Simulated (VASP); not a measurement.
# MgTe2Pb: what each functional gives, and what it costs, part 4 of 8

How does the gap of MgTe2Pb depend on the functional? The cell is invented: it takes the structure of a Materials Project entry for MgCdTe2 (space group 115 there), with some of its atoms replaced by other elements, volume scaled by an estimate. It may not be a known or stable phase. LASPH is on for some levels and off for others; the table marks which.

VASP 6.6.1, plane waves and PAW; the level of theory is named at each step.

Still holding for the runs below: Spin-orbit coupling is off here; with elements this heavy it splits and shifts levels by tenths of an eV or more.

So far, least gap on mesh and path (eV): step 4 (bands, level PBE, k 3×3×2) 0.890; step 5 (bands, level LDA, k 3×3×2) 0.758; step 6 (bands, level PBEsol, k 3×3×2) 0.815; step 7 (bands, level r2SCAN, k 3×3×2) 1.06; step 8 (bands, level TB-mBJ, k 3×3×2) 1.48. The relaxed cell has a = 4.856, c = 6.989 Å (conventional setting).

## 9. Starting orbitals for the hybrid

This step: PBE; plane waves and PAW (Pb_d, Te, Mg); invented cell (VASP 6.6.1).

A hybrid converges badly from random orbitals, so a cheap semilocal run writes a WAVECAR on the same mesh first.

File INCAR:

```
SYSTEM = MgTe2Pb
PREC = Accurate
ENCUT = 400
EDIFF = 1E-05
NELM = 100
ISMEAR = 0
SIGMA = 0.02
LREAL = .FALSE.
ALGO = Normal
GGA = PE
NBANDS = 20
LORBIT = 11
LWAVE = .TRUE.
LCHARG = .FALSE.
KPAR = 2
NCORE = 2
```

File POSCAR:

```
MgTe2Pb
1.0
    4.8556872069      0.0000000000      0.0000000000
    0.0000000000      4.8556872069      0.0000000000
    0.0000000000      0.0000000000      6.9888935447
Pb Te Mg
1 2 1
Direct
    0.0000000000      0.0000000000      0.0000000000
    0.0000000000      0.5000000000      0.2884569215
    0.5000000000      0.0000000000      0.7115430785
    0.5000000000      0.5000000000      0.5000000000
```

File KPOINTS:

```
Automatic mesh
0
Gamma
3 3 2
0 0 0
```

PAW data sets: Pb_d, Te and Mg (PBE family, release 64).

Command:

```sh
mpirun -np 4 vasp_std
```

Numbers of over 12 decimals in the logs are rounded to 6 here.

Output:

```text
[... set-up lines as in an earlier step ...]
 entering main loop
       N       E                     dE             d eps       ncg     rms          rms(c)
DAV:   1     0.189634712625E+03    0.18963E+03   -0.95985E+03   240   0.946E+02
DAV:   2     0.415579530734E+01   -0.18548E+03   -0.17820E+03   260   0.266E+02
DAV:   3    -0.132714820993E+02   -0.17427E+02   -0.17284E+02   312   0.908E+01
DAV:   4    -0.138449300041E+02   -0.57345E+00   -0.57319E+00   304   0.209E+01
DAV:   5    -0.138610675140E+02   -0.16138E-01   -0.16137E-01   344   0.280E+00    0.415E+00
DAV:   6    -0.134096830896E+02    0.45138E+00   -0.89599E-01   260   0.481E+00    0.256E+00
DAV:   7    -0.133768985591E+02    0.32785E-01   -0.35241E-01   296   0.227E+00    0.144E+00
DAV:   8    -0.133824502525E+02   -0.55517E-02   -0.34343E-02   248   0.141E+00    0.397E-01
DAV:   9    -0.133833499189E+02   -0.89967E-03   -0.46699E-03   276   0.507E-01    0.163E-01
DAV:  10    -0.133841318853E+02   -0.78197E-03   -0.11622E-03   256   0.172E-01    0.589E-02
DAV:  11    -0.133843860084E+02   -0.25412E-03   -0.38115E-04   296   0.108E-01    0.331E-02
DAV:  12    -0.133843847088E+02    0.12997E-05   -0.32126E-05   244   0.276E-02
   1 F= -.13384385E+02 E0= -.13384385E+02  d E =-.459588E-14
 writing wavefunctions
```

Run time: 3.2 s. Hardware: 4 MPI ranks of Intel Xeon 6975P-C (Granite Rapids), shared host; peak memory 0.61 GiB.

OUTCAR, selected parts (step 9):

```text
   k-points           NKPTS =      6   k-points in BZ     NKDIM =      6   number of bands    NBANDS=     20

   NELECT =      28.0000    total number of electrons

 E-fermi :   2.6646

 k-point     1 :       0.0000    0.0000    0.0000
  band No.  band energies     occupation
    ...
     10       0.4270      2.00000
     11       0.8975      2.00000
     12       1.2760      2.00000
     13       1.6727      2.00000
     14       1.6727      2.00000
     15       4.3193      0.00000
     16       4.5710      0.00000
     17       5.0435      0.00000
     18       5.0435      0.00000
     19       5.7995      0.00000
    ...

  Total        0.1797945      0.1797945     -0.0092269      0.0000000      0.0000000      0.0000000
  in kB        1.7481440      1.7481440     -0.0897133      0.0000000      0.0000000      0.0000000
  external PRESSURE =       1.1355249 kB  Pullay stress =       0.0000000 kB

 POSITION                                       TOTAL-FORCE (eV/Angst)
 -----------------------------------------------------------------------------------
      0.00000      0.00000      0.00000         0.000000      0.000000      0.000000
      0.00000      2.42784      2.01599         0.000000      0.000000     -0.047524
      2.42784      0.00000      4.97290         0.000000      0.000000      0.047524
      2.42784      2.42784      3.49445         0.000000     -0.000000      0.000000
 -----------------------------------------------------------------------------------
    total drift:                                0.000000      0.000000     -0.000000

  FREE ENERGIE OF THE ION-ELECTRON SYSTEM (eV)
  ---------------------------------------------------
  free  energy   TOTEN  =       -13.3843847088 eV

  energy  without entropy=      -13.3843847088  energy(sigma->0) =      -13.38438471

[... 7 parts as in an earlier step ...]

[... 9 further parts left out ...]
```

This step gave:

```
SCF cycles                     : 12
bands                          : 20
free energy (TOTEN)            : -13.38 eV
Fermi energy                   : 2.665 eV
pressure                       : 0.1136 GPa
valence top at k               : 0.3333, 0.3333, 0.5
conduction bottom at k         : 0, 0, 0.5
gap on the k-mesh              : 1.364 eV
least direct gap on the k-mesh : 1.544 eV
```

The run ends at a pressure of 0.11 GPa, with forces up to 0.048 eV/Å.

## 10. Bands with HSE06, k 3×3×2

This step: HSE06; plane waves and PAW (Pb_d, Te, Mg); invented cell (VASP 6.6.1).

HSE06 mixes in a quarter of exact exchange at short range, at far higher cost; in semiconductors this cures much of the gap error, while metals seldom gain.

File INCAR:

```
SYSTEM = MgTe2Pb
PREC = Accurate
ENCUT = 400
EDIFF = 1E-06
NELM = 100
ISMEAR = 0
SIGMA = 0.02
LREAL = .FALSE.
ALGO = Normal
LHFCALC = .TRUE.
AEXX = 0.25
GGA = PE
HFSCREEN = 0.2
LASPH = .TRUE.
NBANDS = 20
PRECFOCK = Fast
LORBIT = 11
LWAVE = .FALSE.
LCHARG = .FALSE.
KPAR = 2
```

POSCAR is that of step 9.

KPOINTS is that of step 9.

File KPOINTS_OPT:

```
Line mode
6
Line-mode
Reciprocal
  0.00000000   0.00000000   0.00000000 GAMMA
  0.00000000   0.50000000   0.00000000 X

  0.00000000   0.50000000   0.00000000 X
  0.50000000   0.50000000   0.00000000 M

  0.50000000   0.50000000   0.00000000 M
  0.00000000   0.00000000   0.00000000 GAMMA

  0.00000000   0.00000000   0.00000000 GAMMA
  0.00000000   0.00000000   0.50000000 Z

  0.00000000   0.00000000   0.50000000 Z
  0.00000000   0.50000000   0.50000000 R

  0.00000000   0.50000000   0.50000000 R
  0.50000000   0.50000000   0.50000000 A

  0.50000000   0.50000000   0.50000000 A
  0.00000000   0.00000000   0.50000000 Z

  0.00000000   0.50000000   0.00000000 X
  0.00000000   0.50000000   0.50000000 R

  0.50000000   0.50000000   0.00000000 M
  0.50000000   0.50000000   0.50000000 A
```

The run starts from files that an earlier step left in the folder.

Command:

```sh
mpirun -np 4 vasp_std
```

Output:

```text
[banner, memory and clock lines left out]
running    4 mpi-ranks, on    1 nodes
[...]
LDA part: xc-table for (Slater+PW92), standard interpolation
 found WAVECAR, reading the header
 POSCAR, INCAR and KPOINTS ok, starting setup
[...]
reading WAVECAR
 the WAVECAR file was read successfully
 initial charge from wavefunction
 entering main loop
       N       E                     dE             d eps       ncg     rms          rms(c)
DAV:   1    -0.159454207856E+02   -0.15945E+02   -0.21539E+00   240   0.113E+01    0.128E+01
DAV:   2    -0.159582645853E+02   -0.12844E-01   -0.67227E-02   308   0.191E+00    0.849E+00
DAV:   3    -0.159554859314E+02    0.27787E-02   -0.52632E-03   328   0.565E-01    0.523E+00
DAV:   4    -0.159549792227E+02    0.50671E-03   -0.16401E-03   272   0.270E-01    0.315E+00
DAV:   5    -0.159549118833E+02    0.67339E-04   -0.29496E-04   280   0.126E-01    0.191E+00
DAV:   6    -0.159548782773E+02    0.33606E-04   -0.32789E-05   276   0.571E-02    0.114E+00
DAV:   7    -0.159548701088E+02    0.81685E-05   -0.13273E-05   272   0.280E-02    0.679E-01
DAV:   8    -0.159548709090E+02   -0.80023E-06   -0.43158E-06   284   0.129E-02
   1 F= -.15954871E+02 E0= -.15954871E+02  d E =-.701488E-23
 Start KPOINTS_OPT (optional k-point list driver)
k-point batch [1-6\54]
       N       E                     dE             ncg
DAV:   1     0.191566295903E+03   -0.13960E+04      240
DAV:   2    -0.108897973093E+04   -0.12805E+04      244
DAV:   3    -0.123544519158E+04   -0.14647E+03      300
DAV:   4    -0.124400740627E+04   -0.85622E+01      324
DAV:   5    -0.124418731371E+04   -0.17991E+00      320
DAV:   6    -0.124419090243E+04   -0.35887E-02      348
DAV:   7    -0.124419095160E+04   -0.49170E-04      320
DAV:   8    -0.124419095237E+04   -0.76221E-06      240
[...]
k-point batch [49-54\54]
       N       E                     dE             ncg
DAV:   1     0.731935464397E+02   -0.41808E+04      240
DAV:   2    -0.114840585066E+04   -0.12216E+04      268
DAV:   3    -0.127628059882E+04   -0.12787E+03      292
DAV:   4    -0.128198970843E+04   -0.57091E+01      356
DAV:   5    -0.128210814138E+04   -0.11843E+00      328
DAV:   6    -0.128211033232E+04   -0.21909E-02      344
DAV:   7    -0.128211036911E+04   -0.36789E-04      320
DAV:   8    -0.128211036970E+04   -0.59063E-06      228
```

It took 2 min on 4 MPI ranks; peak memory 1.2 GiB.

OUTCAR, selected parts (step 10):

```text
 POSITION                                       TOTAL-FORCE (eV/Angst)
 -----------------------------------------------------------------------------------
      0.00000      0.00000      0.00000        -0.000000      0.000000      0.000000
      0.00000      2.42784      2.01599         0.000000      0.000000     -0.066958
      2.42784      0.00000      4.97290         0.000000      0.000000      0.066958
      2.42784      2.42784      3.49445         0.000000      0.000000      0.000000
 -----------------------------------------------------------------------------------
    total drift:                                0.000004      0.000006     -0.000007

  FREE ENERGIE OF THE ION-ELECTRON SYSTEM (eV)
  ---------------------------------------------------
  free  energy   TOTEN  =       -15.9548709090 eV

  energy  without entropy=      -15.9548709090  energy(sigma->0) =      -15.95487091

[... 1 part as in an earlier step ...]

[... 2 further parts left out ...]
[key lines of the parts left out:]
E-fermi :   2.3478
```

The k-mesh is coarse for exact exchange; levels may shift by about 0.1 eV on a finer one.

Electronic bands along the path, in eV, zero at the valence-band top; v1 is the highest filled band, c1 the lowest empty one:

```tsv
point	v4	v3	v2	v1	c1	c2	c3	c4
Γ	-2.18	-1.87	-1.49	-1.49	1.82	2.16	2.66	2.66
0.40 of the way	-2.69	-2.12	-1.58	-0.85	2.01	2.55	2.78	3.11
X	-3.05	-2.10	-2.04	-0.33	2.76	2.77	3.09	3.26
0.40 of the way	-3.00	-2.56	-2.45	-0.48	2.23	2.24	3.75	4.07
M	-2.90	-2.90	-2.59	-1.38	1.35	1.35	3.29	5.40
0.40 of the way	-3.14	-2.50	-2.41	-0.67	1.70	2.53	3.97	4.26
Γ	-2.18	-1.87	-1.49	-1.49	1.82	2.16	2.66	2.66
0.40 of the way	-2.75	-1.67	-1.67	-1.24	1.72	2.38	2.87	2.87
Z	-2.36	-2.20	-2.20	-0.60	1.43	2.89	3.19	3.33
0.40 of the way	-2.37	-2.27	-2.13	-0.75	2.06	2.75	3.12	3.28
R	-2.09	-2.06	-2.00	-1.80	1.64	2.69	3.44	3.63
0.40 of the way	-2.78	-2.41	-2.15	-0.78	2.15	2.47	4.01	4.25
A	-3.11	-3.11	-2.87	0.00	2.80	2.80	3.78	4.32
0.40 of the way	-3.21	-2.46	-2.06	-0.52	2.06	3.01	3.83	4.59
Z	-2.36	-2.20	-2.20	-0.60	1.43	2.89	3.19	3.33
jump to X	-3.05	-2.10	-2.04	-0.33	2.76	2.77	3.09	3.26
0.40 of the way	-2.66	-2.10	-2.03	-0.73	2.33	2.94	3.00	3.39
R	-2.09	-2.06	-2.00	-1.80	1.64	2.69	3.44	3.63
jump to M	-2.90	-2.90	-2.59	-1.38	1.35	1.35	3.29	5.40
0.40 of the way	-2.98	-2.98	-2.69	-0.89	1.71	1.71	3.63	4.82
A	-3.11	-3.11	-2.87	0.00	2.80	2.80	3.78	4.32
```

Of the projections kept (Pb, Te, Mg), the largest for each band there; the rest of the weight can lie on other orbitals:

```tsv
point	v4	v3	v2	v1	c1	c2	c3	c4
Γ	Te 0.70	Te 0.85	Te 0.91	Te 0.91	Pb 0.57	Te 0.48	Pb 0.72	Pb 0.72
X	Te 0.76	Te 0.93	Te 0.80	Te 0.77	Pb 0.64	Te 0.50	Pb 0.72	Te 0.52
M	Te 0.79	Te 0.79	Te 0.93	Te 0.76	Pb 0.59	Pb 0.59	Mg 0.51	Pb 0.55
Γ	Te 0.70	Te 0.85	Te 0.91	Te 0.91	Pb 0.57	Te 0.48	Pb 0.72	Pb 0.72
Z	Te 0.93	Te 0.78	Te 0.78	Te 0.78	Pb 0.73	Te 0.49	Te 0.64	Pb 0.64
R	Te 0.93	Te 0.87	Te 0.80	Te 0.77	Te 0.37	Pb 0.73	Pb 0.61	Te 0.39
```

The electronic bands as a text plot (rows in eV, shown from -8.0 to 2.7 only):

```
    2.4 |+++ ++ ++      ++  ++++++        +++   ++       +      +
    2.0 |++++     ++      ++++++     ++   ++      +++++   +    +
    1.5 |           ++++++      +++++  +++             ++  ++++
    1.1 |
    0.7 |
    0.2 |                                      *
   -0.2 |    ****                           *** **       *      *
   -0.7 |  **    ***    ****      ****     *      *******     **
   -1.1 | *         * **    **  **    *   *               *  *
   -1.6 |****        *      *****      *                   *
   -2.0 |*** ****         *****  ***********      ***********
   -2.4 | * ***  *********     * ************** ****  *** ****
   -2.9 |*** ***********  ********        ********  **   **  ****
   -3.3 |  *********    ****      ***      *********  ****   ***
   -3.8 |   ***         **           *      ******  **          *
   -4.2 |      *****  **              *     ********     *      *
   -4.7 |           **                 *****              ******
   -5.1 |
   -5.6 |
   -6.0 |
   -6.4 |
   -6.9 |
   -7.3 |
   -7.8 |
         Γ     X     M        Γ   Z      R     A       Z|X R|M  A
```

The gap is 1.35 eV, indirect, from A to M. Against PBE that is +0.46 eV; this run took 5.7 times the core time, on fewer points of the path.

## 11. Bands with LAK, k 3×3×2

This step: LAK; plane waves and PAW (Pb_d, Te, Mg); invented cell (VASP 6.6.1).

LAK is a meta-GGA built to open gaps without exact exchange.

File INCAR:

```
SYSTEM = MgTe2Pb
PREC = Accurate
ENCUT = 400
EDIFF = 1E-06
NELM = 100
ISMEAR = 0
SIGMA = 0.02
LREAL = .FALSE.
ALGO = Normal
METAGGA = LAK
LASPH = .TRUE.
NBANDS = 28
LORBIT = 11
LWAVE = .FALSE.
LCHARG = .FALSE.
KPAR = 2
NCORE = 2
```

POSCAR is that of step 10.

KPOINTS is that of step 10.

KPOINTS_OPT, as its differences from that of step 10:

```diff
@@ -1,3 +1,3 @@
 Line mode
-6
+16
 Line-mode
```

Command:

```sh
mpirun -np 4 vasp_std
```

Output:

```text
[... set-up lines as in an earlier step ...]
 entering main loop
       N       E                     dE             d eps       ncg     rms          rms(c)
DAV:   1     0.307729523236E+03    0.30773E+03   -0.92972E+03   336   0.675E+02
DAV:   2     0.119186153660E+03   -0.18854E+03   -0.17837E+03   364   0.205E+02
DAV:   3     0.103625538537E+03   -0.15561E+02   -0.15388E+02   428   0.653E+01
DAV:   4     0.103113873871E+03   -0.51166E+00   -0.51128E+00   460   0.143E+01
[...]
DAV:  16     0.112824199799E+03    0.24597E-05   -0.21522E-06   412   0.783E-03    0.125E-03
DAV:  17     0.112824202675E+03    0.28757E-05   -0.33885E-07   224   0.458E-03    0.285E-03
DAV:  18     0.112824203494E+03    0.81849E-06   -0.63379E-08   204   0.183E-03
   1 F= 0.11282420E+03 E0= 0.11282420E+03  d E =-.350470E-32
 Start KPOINTS_OPT (optional k-point list driver)
k-point batch [1-6\144]
       N       E                     dE             ncg
DAV:   1     0.178939120950E+03   -0.12295E+03      336
DAV:   2    -0.977283274598E+03   -0.11562E+04      380
DAV:   3    -0.107042460816E+04   -0.93141E+02      436
DAV:   4    -0.107343730209E+04   -0.30127E+01      416
DAV:   5    -0.107357334690E+04   -0.13604E+00      492
DAV:   6    -0.107358017175E+04   -0.68248E-02      456
DAV:   7    -0.107358021466E+04   -0.42911E-04      492
DAV:   8    -0.107358021532E+04   -0.66839E-06      328
[...]
k-point batch [139-144\144]
       N       E                     dE             ncg
DAV:   1     0.464358811296E+02   -0.41740E+04      336
DAV:   2    -0.102892237208E+04   -0.10754E+04      372
DAV:   3    -0.111580010022E+04   -0.86878E+02      448
DAV:   4    -0.111838524923E+04   -0.25851E+01      392
DAV:   5    -0.111852380090E+04   -0.13855E+00      512
DAV:   6    -0.111852838300E+04   -0.45821E-02      456
DAV:   7    -0.111852842411E+04   -0.41109E-04      516
DAV:   8    -0.111852842461E+04   -0.50015E-06      360
```

Elapsed: 65 s, on 4 MPI ranks; peak memory 0.69 GiB.

From OUTCAR (step 11):

```text
  Total        0.7435739      0.7435739      0.8356258      0.0000000      0.0000000      0.0000000
  in kB        7.2297769      7.2297769      8.1247988      0.0000000      0.0000000      0.0000000
  external PRESSURE =       7.5281176 kB  Pullay stress =       0.0000000 kB

 POSITION                                       TOTAL-FORCE (eV/Angst)
 -----------------------------------------------------------------------------------
      0.00000      0.00000      0.00000         0.000000     -0.000000      0.000000
      0.00000      2.42784      2.01599         0.000000     -0.000000      0.094369
      2.42784      0.00000      4.97290         0.000000     -0.000000     -0.094369
      2.42784      2.42784      3.49445         0.000000      0.000000      0.000000
 -----------------------------------------------------------------------------------
    total drift:                               -0.000000      0.000000     -0.000000

  FREE ENERGIE OF THE ION-ELECTRON SYSTEM (eV)
  ---------------------------------------------------
  free  energy   TOTEN  =       112.8242034936 eV

  energy  without entropy=      112.8242034936  energy(sigma->0) =      112.82420349

[... 2 parts as in an earlier step ...]

[... 1 further part left out ...]
[key lines of the parts left out:]
E-fermi :   2.8440
```

The electronic bands at the labelled points (eV, zero at the valence-band top; v1 is the highest filled band, c1 the lowest empty one):

```tsv
point	v4	v3	v2	v1	c1	c2	c3	c4
Γ	-2.04	-1.81	-1.46	-1.46	1.52	1.92	2.29	2.29
0.47 of the way	-2.55	-2.15	-1.57	-0.73	1.70	2.36	2.45	2.92
X	-2.96	-2.09	-1.94	-0.32	2.35	2.48	2.71	3.05
0.47 of the way	-2.88	-2.53	-2.46	-0.59	1.70	1.75	3.65	3.77
M	-2.78	-2.78	-2.54	-1.32	1.00	1.00	2.90	5.01
0.47 of the way	-3.01	-2.31	-2.24	-0.57	1.43	2.38	3.33	4.16
Γ	-2.04	-1.81	-1.46	-1.46	1.52	1.92	2.29	2.29
0.47 of the way	-2.62	-1.68	-1.68	-1.10	1.43	2.20	2.56	2.56
Z	-2.32	-2.09	-2.09	-0.61	1.20	2.69	2.83	2.93
0.53 of the way	-2.26	-2.19	-1.99	-0.96	1.86	2.53	2.60	3.01
R	-2.08	-2.01	-1.90	-1.72	1.38	2.33	3.11	3.29
0.47 of the way	-2.84	-2.40	-2.17	-0.60	1.93	2.07	3.79	3.85
A	-3.00	-3.00	-2.80	0.00	2.39	2.39	3.42	4.01
0.47 of the way	-3.05	-2.27	-1.91	-0.57	1.72	2.66	3.29	4.22
Z	-2.32	-2.09	-2.09	-0.61	1.20	2.69	2.83	2.93
jump to X	-2.96	-2.09	-1.94	-0.32	2.35	2.48	2.71	3.05
0.47 of the way	-2.49	-2.08	-1.92	-0.83	1.90	2.52	2.77	3.11
R	-2.08	-2.01	-1.90	-1.72	1.38	2.33	3.11	3.29
jump to M	-2.78	-2.78	-2.54	-1.32	1.00	1.00	2.90	5.01
0.47 of the way	-2.88	-2.88	-2.65	-0.73	1.47	1.47	3.34	4.29
A	-3.00	-3.00	-2.80	0.00	2.39	2.39	3.42	4.01
```

Of the projections kept (Pb, Te, Mg), the largest for each band there; the rest of the weight can lie on other orbitals:

```tsv
point	v4	v3	v2	v1	c1	c2	c3	c4
Γ	Te 0.70	Te 0.84	Te 0.90	Te 0.90	Pb 0.55	Te 0.49	Pb 0.71	Pb 0.71
X	Te 0.74	Te 0.93	Te 0.78	Te 0.77	Te 0.52	Pb 0.63	Pb 0.72	Te 0.53
M	Te 0.77	Te 0.77	Te 0.92	Te 0.76	Pb 0.58	Pb 0.58	Mg 0.51	Pb 0.55
Γ	Te 0.70	Te 0.84	Te 0.90	Te 0.90	Pb 0.55	Te 0.49	Pb 0.71	Pb 0.71
Z	Te 0.91	Te 0.77	Te 0.77	Te 0.78	Pb 0.74	Te 0.50	Te 0.67	Pb 0.64
R	Te 0.93	Te 0.86	Te 0.79	Te 0.77	Te 0.39	Pb 0.72	Pb 0.61	Te 0.40
```

The gap is 1.00 eV, indirect, from A to M. Against PBE that is +0.11 eV; this run took 3.1 times the core time.

[end of part 4 of 8]

[Lines on the potential files, build, host, timing and source positions are cut from VASP's logs without a mark.]

[Logs are printed without paths, hosts, clocks, repeated set-up lines and the standing remarks that a program may print on its own settings, such as how far it seeks lower states.]

[Hosts, paths, dates, database ids (printed as entryN), source tags and the programs' standing remarks are cut or masked in the printed files.]

[A measured line is paired with the nearest computed mode of its activity, which favours agreement.]

[In band tables of VASP the shares of atoms and orbitals are scaled to a sum of 1 inside the atoms' spheres.]
